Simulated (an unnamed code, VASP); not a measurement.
# Cross-check of EuS between VASP and the unnamed code, part 2 of 2

Aim: how closely do two programs agree when they are given the same cell, functional and k mesh?

VASP 6.6.1 and the unnamed code.

So far: The structure; the unnamed code: band structure, PBE0.

### Step 3. VASP: band structure, PBE0

Level of this step: PBE0, spin-polarised from a ferromagnetic start (one magnetic atom a cell); plane waves and PAW (Eu, S) (VASP).

The same cell, functional, mesh and smearing now go to VASP, with its own data sets and cutoff.

Lines of VASP's logs that name or quote its potential files are left out.

Input file INCAR:

```
SYSTEM = EuS
PREC = Accurate
ENCUT = 400
EDIFF = 1E-06
NELM = 100
ISMEAR = 0
SIGMA = 0.03
LREAL = .FALSE.
ALGO = Normal
LHFCALC = .TRUE.
AEXX = 0.25
GGA = PE
LASPH = .TRUE.
NBANDS = 23
ISPIN = 2
MAGMOM = 7 0
LMAXMIX = 6
PRECFOCK = Fast
HFRCUT = -1
LORBIT = 11
LWAVE = .FALSE.
LCHARG = .FALSE.
KPAR = 4
```

Input file POSCAR:

```
EuS
1.0
    0.0000000000      2.9845000000      2.9845000000
    2.9845000000      0.0000000000      2.9845000000
    2.9845000000      2.9845000000      0.0000000000
Eu S
1 1
Direct
    0.0000000000      0.0000000000      0.0000000000
    0.5000000000      0.5000000000      0.5000000000
```

Input file KPOINTS:

```
Automatic mesh
0
Gamma
4 4 4
0 0 0
```

Input file KPOINTS_OPT:

```
Line mode
10
Line-mode
Reciprocal
  0.00000000   0.00000000   0.00000000 GAMMA
  0.50000000   0.00000000   0.50000000 X

  0.50000000   0.00000000   0.50000000 X
  0.50000000   0.25000000   0.75000000 W

  0.50000000   0.25000000   0.75000000 W
  0.37500000   0.37500000   0.75000000 K

  0.37500000   0.37500000   0.75000000 K
  0.00000000   0.00000000   0.00000000 GAMMA

  0.00000000   0.00000000   0.00000000 GAMMA
  0.50000000   0.50000000   0.50000000 L

  0.50000000   0.50000000   0.50000000 L
  0.62500000   0.25000000   0.62500000 U

  0.62500000   0.25000000   0.62500000 U
  0.50000000   0.25000000   0.75000000 W

  0.50000000   0.25000000   0.75000000 W
  0.50000000   0.50000000   0.50000000 L

  0.50000000   0.50000000   0.50000000 L
  0.37500000   0.37500000   0.75000000 K

  0.62500000   0.25000000   0.62500000 U
  0.50000000   0.00000000   0.50000000 X
```

PAW data sets: Eu and S (PBE family, release 64).

Launch:

```console
$ mpirun -np 4 vasp_std
```

Numbers of over 12 decimals in the logs are rounded to 6 here.

The program printed:

```text
[banner, memory and clock lines left out]
running    4 mpi-ranks, on    1 nodes
 distrk:  each k-point on    1 cores,    4 groups
 distr:  one band on    1 cores,    1 groups

 POSCAR found type information on POSCAR EuS
 POSCAR found :  2 types and       2 ions
 LDA part: xc-table for (Slater+PW92), standard interpolation
 found WAVECAR, reading the header
 POSCAR, INCAR and KPOINTS ok, starting setup
 FFT: planning ... GRIDC
 FFT: planning ... GRID_SOFT
 FFT: planning ... GRID
 HFRCUT set to (new)   9.330653
 reading WAVECAR
 the WAVECAR file was read successfully
 initial charge from wavefunction
 entering main loop
       N       E                     dE             d eps       ncg     rms          rms(c)
DAV:   1    -0.342616386399E+02   -0.34262E+02   -0.30800E+00   995   0.321E+01    0.480E+00
DAV:   2    -0.341188057851E+02    0.14283E+00   -0.65277E-01  1125   0.223E+01    0.471E+00
DAV:   3    -0.341362386701E+02   -0.17433E-01   -0.36914E-01  1251   0.108E+01    0.436E+00
DAV:   4    -0.341369342537E+02   -0.69558E-03   -0.30902E-02  1211   0.271E+00    0.280E+00
DAV:   5    -0.341376841504E+02   -0.74990E-03   -0.65877E-03  1240   0.136E+00    0.135E+00
DAV:   6    -0.341376976240E+02   -0.13474E-04   -0.81128E-04  1258   0.295E-01    0.795E-01
DAV:   7    -0.341376404139E+02    0.57210E-04   -0.32015E-04  1165   0.380E-01    0.623E-01
DAV:   8    -0.341376242327E+02    0.16181E-04   -0.64333E-05  1220   0.633E-02    0.385E-01
DAV:   9    -0.341376301326E+02   -0.58999E-05   -0.11511E-05  1212   0.462E-02    0.231E-01
DAV:  10    -0.341376275681E+02    0.25644E-05   -0.40611E-06  1119   0.332E-02    0.138E-01
DAV:  11    -0.341376278749E+02   -0.30675E-06   -0.21725E-06   981   0.186E-02
   1 F= -.34137628E+02 E0= -.34137628E+02  d E =-.490611E-42  mag=     7.0003
 Start KPOINTS_OPT (optional k-point list driver)
k-point batch [1-8\100]
       N       E                     dE             ncg
DAV:   1    -0.708283283628E+02   -0.20979E+04     1014
DAV:   2    -0.117225723577E+04   -0.11014E+04     1046
DAV:   3    -0.130824448001E+04   -0.13599E+03     1112
DAV:   4    -0.132122841295E+04   -0.12984E+02     1430
DAV:   5    -0.132192323632E+04   -0.69482E+00     1392
DAV:   6    -0.132194811802E+04   -0.24882E-01     1200
DAV:   7    -0.132195082429E+04   -0.27063E-02     1347
DAV:   8    -0.132195100038E+04   -0.17609E-03     1216
DAV:   9    -0.132195101766E+04   -0.17284E-04     1002
DAV:  10    -0.132195101920E+04   -0.15326E-05      872
DAV:  11    -0.132195101934E+04   -0.13990E-06      728
[...]
k-point batch [97-100\100]
       N       E                     dE             ncg
DAV:   1     0.277774376948E+04   -0.27852E+04      501
DAV:   2     0.223750379241E+04   -0.54024E+03      499
DAV:   3     0.216601020031E+04   -0.71494E+02      570
DAV:   4     0.215803324563E+04   -0.79770E+01      699
DAV:   5     0.215752936868E+04   -0.50388E+00      712
DAV:   6     0.215751067713E+04   -0.18692E-01      592
DAV:   7     0.215750852709E+04   -0.21500E-02      672
DAV:   8     0.215750833435E+04   -0.19274E-03      600
DAV:   9     0.215750832485E+04   -0.95007E-05      552
DAV:  10     0.215750832383E+04   -0.10197E-05      472
DAV:  11     0.215750832376E+04   -0.74648E-07      352
```

OUTCAR, selected parts (step 3):

```text
ion  position               nearest neighbor table
   1  0.000  0.000  0.000-   2 2.98   2 2.98   2 2.98   2 2.98   2 2.98   2 2.98
   2  0.500  0.500  0.500-   1 2.98   1 2.98   1 2.98   1 2.98   1 2.98   1 2.98

  LATTYP: Found a face centered cubic cell.
 ALAT       =     5.9690000000

 Subroutine GETGRP returns: Found 48 space group operations
 (whereof 48 operations were pure point group operations)

The static configuration has the point symmetry O_h .

 Found      8 irreducible k-points:

   k-points           NKPTS =      8   k-points in BZ     NKDIM =     64   number of bands    NBANDS=     23

   dimension x,y,z NGX =    28 NGY =   28 NGZ =   28
   dimension x,y,z NGXF=    56 NGYF=   56 NGZF=   56

   ENCUT  =  400.0 eV  29.40 Ry    5.42 a.u.   6.88  6.88  6.88*2*pi/ulx,y,z

   NELECT =      23.0000    total number of electrons

 k-points in reciprocal lattice and weights: Automatic mesh
   0.00000000  0.00000000  0.00000000       0.016
   0.25000000  0.00000000  0.00000000       0.125
   0.50000000  0.00000000  0.00000000       0.062
   0.25000000  0.25000000  0.00000000       0.094
   0.50000000  0.25000000  0.00000000       0.375
  -0.25000000  0.25000000  0.00000000       0.188
   0.50000000  0.50000000  0.00000000       0.047
  -0.25000000  0.50000000  0.25000000       0.094

  exchange ACFDT corr.  =         0.00000000  see jH, gK, PRB 81, 115126

 average (electrostatic) potential at core
       1 -30.3852       2 -83.5516

 E-fermi :   3.1872

 spin component 1
 k-point     1 :       0.0000    0.0000    0.0000
  band No.  band energies     occupation
    ...
     11       2.3915      1.00000
     12       2.3915      1.00000
     13       2.9033      1.00000
     14       2.9033      1.00000
     15       2.9033      1.00000
     16       5.9238      0.00000
     17       6.2817      0.00000
     18       6.2817      0.00000
     19       6.2817      0.00000
     20       7.1639      0.00000
    ...

 k-point     2 :       0.2500    0.0000    0.0000
  band No.  band energies     occupation
    ...
     11       2.3155      1.00000
     12       2.3896      1.00000
     13       2.4811      1.00000
     14       2.5069      1.00000
     15       2.5069      1.00000
     16       6.5786      0.00000
     17       7.3867      0.00000
     18       7.3867      0.00000
     19       8.2883      0.00000
     20       9.1555      0.00000
    ...

 k-point     3 :       0.5000    0.0000    0.0000
  band No.  band energies     occupation
    ...
     11       2.2520      1.00000
     12       2.3561      1.00000
     13       2.3561      1.00000
     14       2.3853      1.00000
     15       2.3912      1.00000
     16       7.9891      0.00000
     17       8.6432      0.00000
     18       9.1957      0.00000
     19       9.1957      0.00000
     20      11.9798      0.00000
    ...

 k-point     4 :       0.2500    0.2500    0.0000
  band No.  band energies     occupation
    ...
     11       2.3277      1.00000
     12       2.3302      1.00000
     13       2.3978      1.00000
     14       2.6841      1.00000
     15       2.6841      1.00000
     16       5.0492      0.00000
     17       7.2729      0.00000
     18       7.7502      0.00000
     19       8.6238      0.00000
     20       8.6238      0.00000
    ...

 k-point     5 :       0.5000    0.2500    0.0000
  band No.  band energies     occupation
    ...
     11       2.2984      1.00000
     12       2.3368      1.00000
     13       2.3457      1.00000
     14       2.4017      1.00000
     15       2.4781      1.00000
     16       5.9428      0.00000
     17       8.9989      0.00000
     18       9.6854      0.00000
     19       9.7915      0.00000
     20       9.7958      0.00000
    ...

 k-point     6 :      -0.2500    0.2500    0.0000
  band No.  band energies     occupation
    ...
     11       2.2938      1.00000
     12       2.3612      1.00000
     13       2.3861      1.00000
     14       2.3955      1.00000
     15       2.4229      1.00000
     16       7.4099      0.00000
     17       8.0756      0.00000
     18       8.0879      0.00000
     19       8.8453      0.00000
     20      10.2962      0.00000
    ...

  energy-cutoff  :      400.00
  volume of cell :       53.17
      direct lattice vectors                 reciprocal lattice vectors
     0.000000000  2.984500000  2.984500000    -0.167532250  0.167532250  0.167532250
     2.984500000  0.000000000  2.984500000     0.167532250 -0.167532250  0.167532250
     2.984500000  2.984500000  0.000000000     0.167532250  0.167532250 -0.167532250

 POSITION                                       TOTAL-FORCE (eV/Angst)
 -----------------------------------------------------------------------------------
      0.00000      0.00000      0.00000         0.000000      0.000000     -0.000000
      2.98450      2.98450      2.98450        -0.000000      0.000000      0.000000
 -----------------------------------------------------------------------------------
    total drift:                               -0.000002     -0.000006     -0.000007

  FREE ENERGIE OF THE ION-ELECTRON SYSTEM (eV)
  ---------------------------------------------------
  free  energy   TOTEN  =       -34.1376278749 eV

  energy  without entropy=      -34.1376278749  energy(sigma->0) =      -34.13762787

 total charge
# of ion       s       p       d       f       tot
--------------------------------------------------
    1        2.032   5.812   0.217   6.824  14.884
    2        1.308   2.472   0.000   0.000   3.780
--------------------------------------------------
tot          3.339   8.284   0.217   6.824  18.664

 magnetization (x)
# of ion       s       p       d       f       tot
--------------------------------------------------
    1       -0.014  -0.107   0.038   6.802   6.719
    2       -0.006  -0.050   0.000   0.000  -0.056
--------------------------------------------------
tot         -0.020  -0.157   0.038   6.802   6.663

[... 6 further parts left out ...]
```

### Step 4. Differences

Known differences besides the PAW data sets themselves: exact exchange at q = 0 is treated differently, which shows on coarse meshes; VASP keeps PBE cores, the unnamed code makes them for the functional; the cutoff is 420 eV in the unnamed code and 400 eV in VASP; VASP takes a coarser grid for exact exchange (PRECFOCK = Fast); site moments are counted in spheres of each program's own size. Total energies have different zeros and are not compared.

Compared:

```
          quantity  unnamed  VASP  difference
 total moment (μB)    7.00   7.00        0.00
moment on Eu1 (μB)    6.89   6.72       +0.17
 moment on S2 (μB)   -0.05  -0.06        0.00
```

### Step 5. What came out

```
difference in moment on Eu1 (band structure, PBE0) : 0.17 μB
```

In words: The difference in moment on Eu1 is 0.17 μB (band structure, PBE0). How closely two codes agree says nothing of how well the functional describes the real material.

[Lines on the potential files, build, host, timing and source positions are cut from VASP's logs without a mark.]

[Logs are printed without paths, hosts, clocks, repeated set-up lines and the standing remarks that a program may print on its own settings, such as how far it seeks lower states.]

[Hosts, paths, dates, database ids (printed as entryN), source tags and the programs' standing remarks are cut or masked in the printed files.]
